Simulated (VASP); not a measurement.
# KTeO3 (Pm-3m) in VASP: relaxation of cell and atoms with PBEsol

Aim: the relaxation of cell and atoms of KTeO3 with PBEsol.

All numbers are computed with VASP 6.6.1; they aren't measurements. Logs are shortened: lines on timing, memory, paths and dates and some standing lists are left out, and cuts for length are marked.

## (1) The cell of the first run

Symmetry: Pm-3m, No. 221, cubic system. The conventional cell has a = 4.114 Å, b = 4.114 Å, c = 4.114 Å, α = 90.00°, β = 90.00°, γ = 90.00°. K (site symmetry m-3m) has 12 O at 2.91 Å and 8 Te at 3.56 Å within 3.8 Å. Te (site symmetry m-3m) has 6 O at 2.06 Å within 2.7 Å. O (site symmetry 4/mmm) has 2 Te at 2.06 Å within 2.7 Å.

## (2) Relaxation of cell and atoms, PBEsol

Input file INCAR:

```
ALGO = Normal
EDIFF = 1E-7
EDIFFG = -0.005
ENCUT = 600
GGA = PS
GGA_COMPAT = False
IBRION = 2
ISIF = 3
ISMEAR = -1
LASPH = True
LCHARG = False
LREAL = False
LWAVE = False
NELM = 120
NELMIN = 4
NSW = 80
PREC = Accurate
SIGMA = 0.1
```

Input file KPOINTS:

```
k-points
0
Gamma
  5 5 5
```

Input file POSCAR:

```
KTeO3
1.0
    4.1143910000      0.0000000000      0.0000000000
    0.0000000000      4.1143910000      0.0000000000
    0.0000000000      0.0000000000      4.1143910000
K Te O
1 1 3
Direct
    0.0000000000      0.0000000000      0.0000000000
    0.5000000000      0.5000000000      0.5000000000
    0.5000000000      0.5000000000      0.0000000000
    0.0000000000      0.5000000000      0.5000000000
    0.5000000000      0.0000000000      0.5000000000
```

Potentials or basis: VASP PAW PBE potentials, release 64 (K_sv, Te, O).

Run with:

```sh
$ cat potpaw_PBE.64/K_sv/POTCAR potpaw_PBE.64/Te/POTCAR potpaw_PBE.64/O/POTCAR > POTCAR
$ mpirun -np 1 vasp_std > vasp.out
```

OUTCAR:

```text
EDIFF = 1E-7
   EDIFFG = -0.005
   ENCUT = 600
   GGA = PS
   IBRION = 2
   ISIF = 3
   ISMEAR = -1
   LASPH = True
   LREAL = False
   NELM = 120
   NELMIN = 4
   NSW = 80
   PREC = Accurate

 ion  position               nearest neighbor table
   1  0.000  0.000  0.000-   2 3.56   2 3.56   2 3.56   2 3.56   2 3.56   2 3.56   2 3.56   2 3.56

   2  0.500  0.500  0.500-   3 2.06   4 2.06   5 2.06   3 2.06   5 2.06   4 2.06   1 3.56   1 3.56
                             1 3.56   1 3.56   1 3.56   1 3.56   1 3.56   1 3.56
   3  0.500  0.500  0.000-   2 2.06   2 2.06
   4  0.000  0.500  0.500-   2 2.06   2 2.06
   5  0.500  0.000  0.500-   2 2.06   2 2.06

  LATTYP: Found a simple cubic cell.
 ALAT       =     4.1143910000

  Lattice vectors:

 A1 = (   4.1143910000,   0.0000000000,   0.0000000000)
 A2 = (   0.0000000000,   4.1143910000,   0.0000000000)
 A3 = (   0.0000000000,   0.0000000000,   4.1143910000)

Analysis of symmetry for initial positions (statically):
=====================================================================
 Subroutine PRICEL returns:
 Original cell was already a primitive cell.

 Routine SETGRP: Setting up the symmetry group for a
 simple cubic supercell.

 Subroutine GETGRP returns: Found 48 space group operations
 (whereof 48 operations were pure point group operations)
 out of a pool of 48 trial point group operations.

The static configuration has the point symmetry O_h .

Analysis of symmetry for dynamics (positions and initial velocities):
=====================================================================
 Subroutine PRICEL returns:
 Original cell was already a primitive cell.

 Routine SETGRP: Setting up the symmetry group for a
 simple cubic supercell.

 Subroutine GETGRP returns: Found 48 space group operations
 (whereof 48 operations were pure point group operations)
 out of a pool of 48 trial point group operations.

The dynamic configuration has the point symmetry O_h .

 Subroutine INISYM returns: Found 48 space group operations
 (whereof 48 operations are pure point group operations),
 and found     1 'primitive' translations

----------------------------------------------------------------------------------------

                                     Primitive cell

  volume of cell :      69.6493

  direct lattice vectors                    reciprocal lattice vectors
     4.114391000  0.000000000  0.000000000     0.243049336  0.000000000  0.000000000
     0.000000000  4.114391000  0.000000000     0.000000000  0.243049336  0.000000000
     0.000000000  0.000000000  4.114391000     0.000000000  0.000000000  0.243049336

  length of vectors
     4.114391000  4.114391000  4.114391000     0.243049336  0.243049336  0.243049336

  position of ions in fractional coordinates (direct lattice)
     0.000000000  0.000000000  0.000000000
     0.500000000  0.500000000  0.500000000
     0.500000000  0.500000000  0.000000000
     0.000000000  0.500000000  0.500000000
     0.500000000  0.000000000  0.500000000

  ion indices of the primitive-cell ions
   primitive index   ion index
                 1           1
                 2           2
                 3           3
                 4           4
                 5           5

----------------------------------------------------------------------------------------

 KPOINTS: k-points

Automatic generation of k-mesh.
 Grid dimensions read from file:
 generate k-points for:    5    5    5

 Generating k-lattice:

  Cartesian coordinates                     Fractional coordinates (reciprocal lattice)
     0.048609867  0.000000000  0.000000000     0.200000000  0.000000000  0.000000000
     0.000000000  0.048609867  0.000000000     0.000000000  0.200000000  0.000000000
     0.000000000  0.000000000  0.048609867     0.000000000  0.000000000  0.200000000

  Length of vectors
     0.048609867  0.048609867  0.048609867

  Shift w.r.t. Gamma in fractional coordinates (k-lattice)
     0.000000000  0.000000000  0.000000000

 Subroutine IBZKPT returns following result:
 ===========================================

 Found     10 irreducible k-points:

 Following reciprocal coordinates:
            Coordinates               Weight
  0.000000  0.000000  0.000000      1.000000
  0.200000  0.000000  0.000000      6.000000
  0.400000  0.000000  0.000000      6.000000
  0.200000  0.200000  0.000000     12.000000
  0.400000  0.200000  0.000000     24.000000
  0.400000  0.400000  0.000000     12.000000
  0.200000  0.200000  0.200000      8.000000
  0.400000  0.200000  0.200000     24.000000
  0.400000  0.400000  0.200000     24.000000
  0.400000  0.400000  0.400000      8.000000
   k-points           NKPTS =     10   k-points in BZ     NKDIM =     10   number of bands    NBANDS=     20
   number of dos      NEDOS =    301   number of ions     NIONS =      5
   total plane-waves  NPLWV =  46656
   dimension x,y,z NGX =    36 NGY =   36 NGZ =   36
   dimension x,y,z NGXF=    72 NGYF=   72 NGZF=   72
   ions per type =               1   1   3
   NGX,Y,Z   is equivalent  to a cutoff of  14.55, 14.55, 14.55 a.u.
   NGXF,Y,Z  is equivalent  to a cutoff of  29.09, 29.09, 29.09 a.u.
 SYSTEM =  unknown system
   PREC   = accura    normal or accurate (medium, high low for compatibility)
   ISTART =      0    job   : 0-new  1-cont  2-samecut
   ICHARG =      2    charge: 1-file 2-atom 10-const
   ISPIN  =      1    spin polarized calculation?
   LNONCOLLINEAR =      F non collinear calculations
   LSORBIT =      F    spin-orbit coupling
   LASPH  =      T    aspherical Exc in radial PAW
   ENCUT  =  600.0 eV  44.10 Ry    6.64 a.u.   8.22  8.22  8.22*2*pi/ulx,y,z
   NELM   =    120;   NELMIN=  4; NELMDL= -5     # of ELM steps
   EDIFF  = 0.1E-06   stopping-criterion for ELM
   LREAL  =      F    real-space projection
   EDIFFG = -.5E-02   stopping-criterion for IOM
   NSW    =     80    number of steps for IOM
   IBRION =      2    ionic relax: 0-MD 1-quasi-New 2-CG
   NFREE  =      1    steps in history (QN), initial steepest desc. (CG)
   ISIF   =      3    stress and relaxation
   ISYM   =      2    0-nonsym 1-usesym 2-fastsym
   POTIM  = 0.5000    time-step for ionic-motion
   TEBEG  =    0.0;   TEEND  =   0.0 temperature during run
   PSTRESS=    0.0 pullay stress
   NELECT =      33.0000    total number of electrons
   NUPDOWN=      -1.0000    fix difference up-down
   EMIN   =  10.00;   EMAX   =-10.00  energy-range for DOS
   EFERMI =   0.00;   METHOD = LEGACY
   ISMEAR =    -1;   SIGMA  =   0.10  broadening in eV -4-tet -1-fermi 0-gaus
   EFERMI_NEDOS =   21; number of points for ismear=-14 and -15
   IALGO  =     38    algorithm
   IMIX   =      4    mixing-type and parameters
     AMIX     =   0.40;   BMIX     =  1.00
     AMIX_MAG =   1.60;   BMIX_MAG =  1.00
  volume/ion in A,a.u.               =      13.93        94.00
  Fermi-wavevector in a.u.,A,eV,Ry     =   1.276264  2.411790 22.161853  1.628850
  Thomas-Fermi vector in A             =   2.408930
   LORBIT       =      0    0 simple, 1 ext, 2 COOP (PROOUT), +10 PAW based schemes
   GGA     = PS    functional components
   LHFCALC =     F    Hartree Fock is set to
   AEXX    =    0.0000 exact exchange contribution
   IVDW    =     0    specifies the selected vdW correction
   LEPSILON=     F    determine dielectric tensor
   LRPA    =     F    only Hartree local field effects (RPA)
 conjugate gradient relaxation of ions
 non-spin polarized calculation
  energy-cutoff  :      600.00
  volume of cell :       69.65
 maximum number of plane-waves:      2338
 NGX is ok and might be reduce to    36
   NGX = 17   NGY = 17   NGZ = 17

--------------------------------------- Ionic step        1  -------------------------------------------

 number of electron      32.9999989 magnetization

 Free energy of the ion-electron system (eV)
  ---------------------------------------------------
  ext. energy  EPLUGINS =         0.00000000
  ---------------------------------------------------
  free energy    TOTEN  =       -26.81521689 eV

  energy without entropy =      -26.76844447  energy(sigma->0) =      -26.79183068

------------------------ aborting loop because EDIFF is reached ----------------------------------------

  FORCE on cell =-STRESS in cart. coord.  units (eV):
  Direction    XX          YY          ZZ          XY          YZ          ZX
  --------------------------------------------------------------------------------------
  -------------------------------------------------------------------------------------
  Total       -1.4529632     -1.4529632     -1.4529632      0.0000000     -0.0000000      0.0000000
  in kB      -33.4232364    -33.4232364    -33.4232364      0.0000000     -0.0000000      0.0000000
  external PRESSURE =     -33.4232364 kB  Pullay stress =       0.0000000 kB
[... 63 lines left out ...]
  energy  without entropy=      -26.7801393560  energy(sigma->0) =      -26.80272422

--------------------------------------- Ionic step        3  -------------------------------------------

 number of electron      32.9999989 magnetization

 Free energy of the ion-electron system (eV)
  ---------------------------------------------------
  ext. energy  EPLUGINS =         0.00000000
  ---------------------------------------------------
  free energy    TOTEN  =       -26.83397563 eV

  energy without entropy =      -26.78816871  energy(sigma->0) =      -26.81107217

 E-fermi :   4.6107     XC(G=0): -10.6885

 val. band max:        4.4710333172   @ k =   0.4000   0.2000   0.0000
 cond. band min:       4.6390992863   @ k =   0.4000   0.2000   0.2000
 fundamental gap:      0.1680659691
 Fermi energy:         4.6106804846

 k-point     1 :       0.0000    0.0000    0.0000
  band No.  band energies     occupation
      1     -23.6337      2.00000
      2     -15.7667      2.00000
      3     -12.6942      2.00000
      4     -12.6942      2.00000
      5      -7.2910      2.00000
      6      -7.2910      2.00000
[... 12 lines left out ...]
     19      11.3772      0.00000
[... 238 lines left out ...]
  FREE ENERGIE OF THE ION-ELECTRON SYSTEM (eV)
  ---------------------------------------------------
  free  energy   TOTEN  =       -26.8339756335 eV

  energy  without entropy=      -26.7881687101  energy(sigma->0) =      -26.81107217

 reached required accuracy - stopping structural energy minimisation
```

It took 61 s on 1 thread of Intel Xeon (Emerald Rapids), shared host; peak memory 0.23 GiB.

Results:

```yaml
Free_energy: -26.8340 eV
Relaxed_volume: 13.58 Å³/atom
Relaxed_cell: a = 4.080 Å, b = 4.080 Å, c = 4.080 Å, α = 90.00°, β = 90.00°, γ = 90.00°
Space_group_after_relaxing_to_0.1_Å: Pm-3m (No. 221)
Energy_gained_by_relaxing: 3.8 meV/atom
Ionic_steps: 3
Pressure_after_relaxing: 0.0 GPa
Band_gap_on_the_k_mesh: zero (an odd number of electrons rules out a gap without spin polarisation)
```

Step by step:
```tsv
step	energy change (eV)	largest force (eV/Å)	pressure (GPa)	volume (Å³)
1	0.0000	0.0000	-3.34	69.65
2	-0.0101	0.0000	2.49	66.76
3	-0.0188	0.0000	-0.01	67.90
```

Final structure:
```
K Te O
1.0
     4.07967    0.00000    0.00000
     0.00000    4.07967    0.00000
     0.00000    0.00000    4.07967
K Te O
1 1 3
Direct
  0.00000 0.00000 0.00000
  0.50000 0.50000 0.50000
  0.50000 0.50000 0.00000
  0.00000 0.50000 0.50000
  0.50000 0.00000 0.50000
```

Caveat: the PAW data sets were made with another functional, which shifts forces and pressure a little; spin-orbit coupling is left out, which moves the levels of the heavy elements; an odd number of electrons without spin polarisation forces a metal; a magnetic or distorted state may lie lower.

The gap in the log of VASP goes by the Fermi energy; the results here count the filled bands.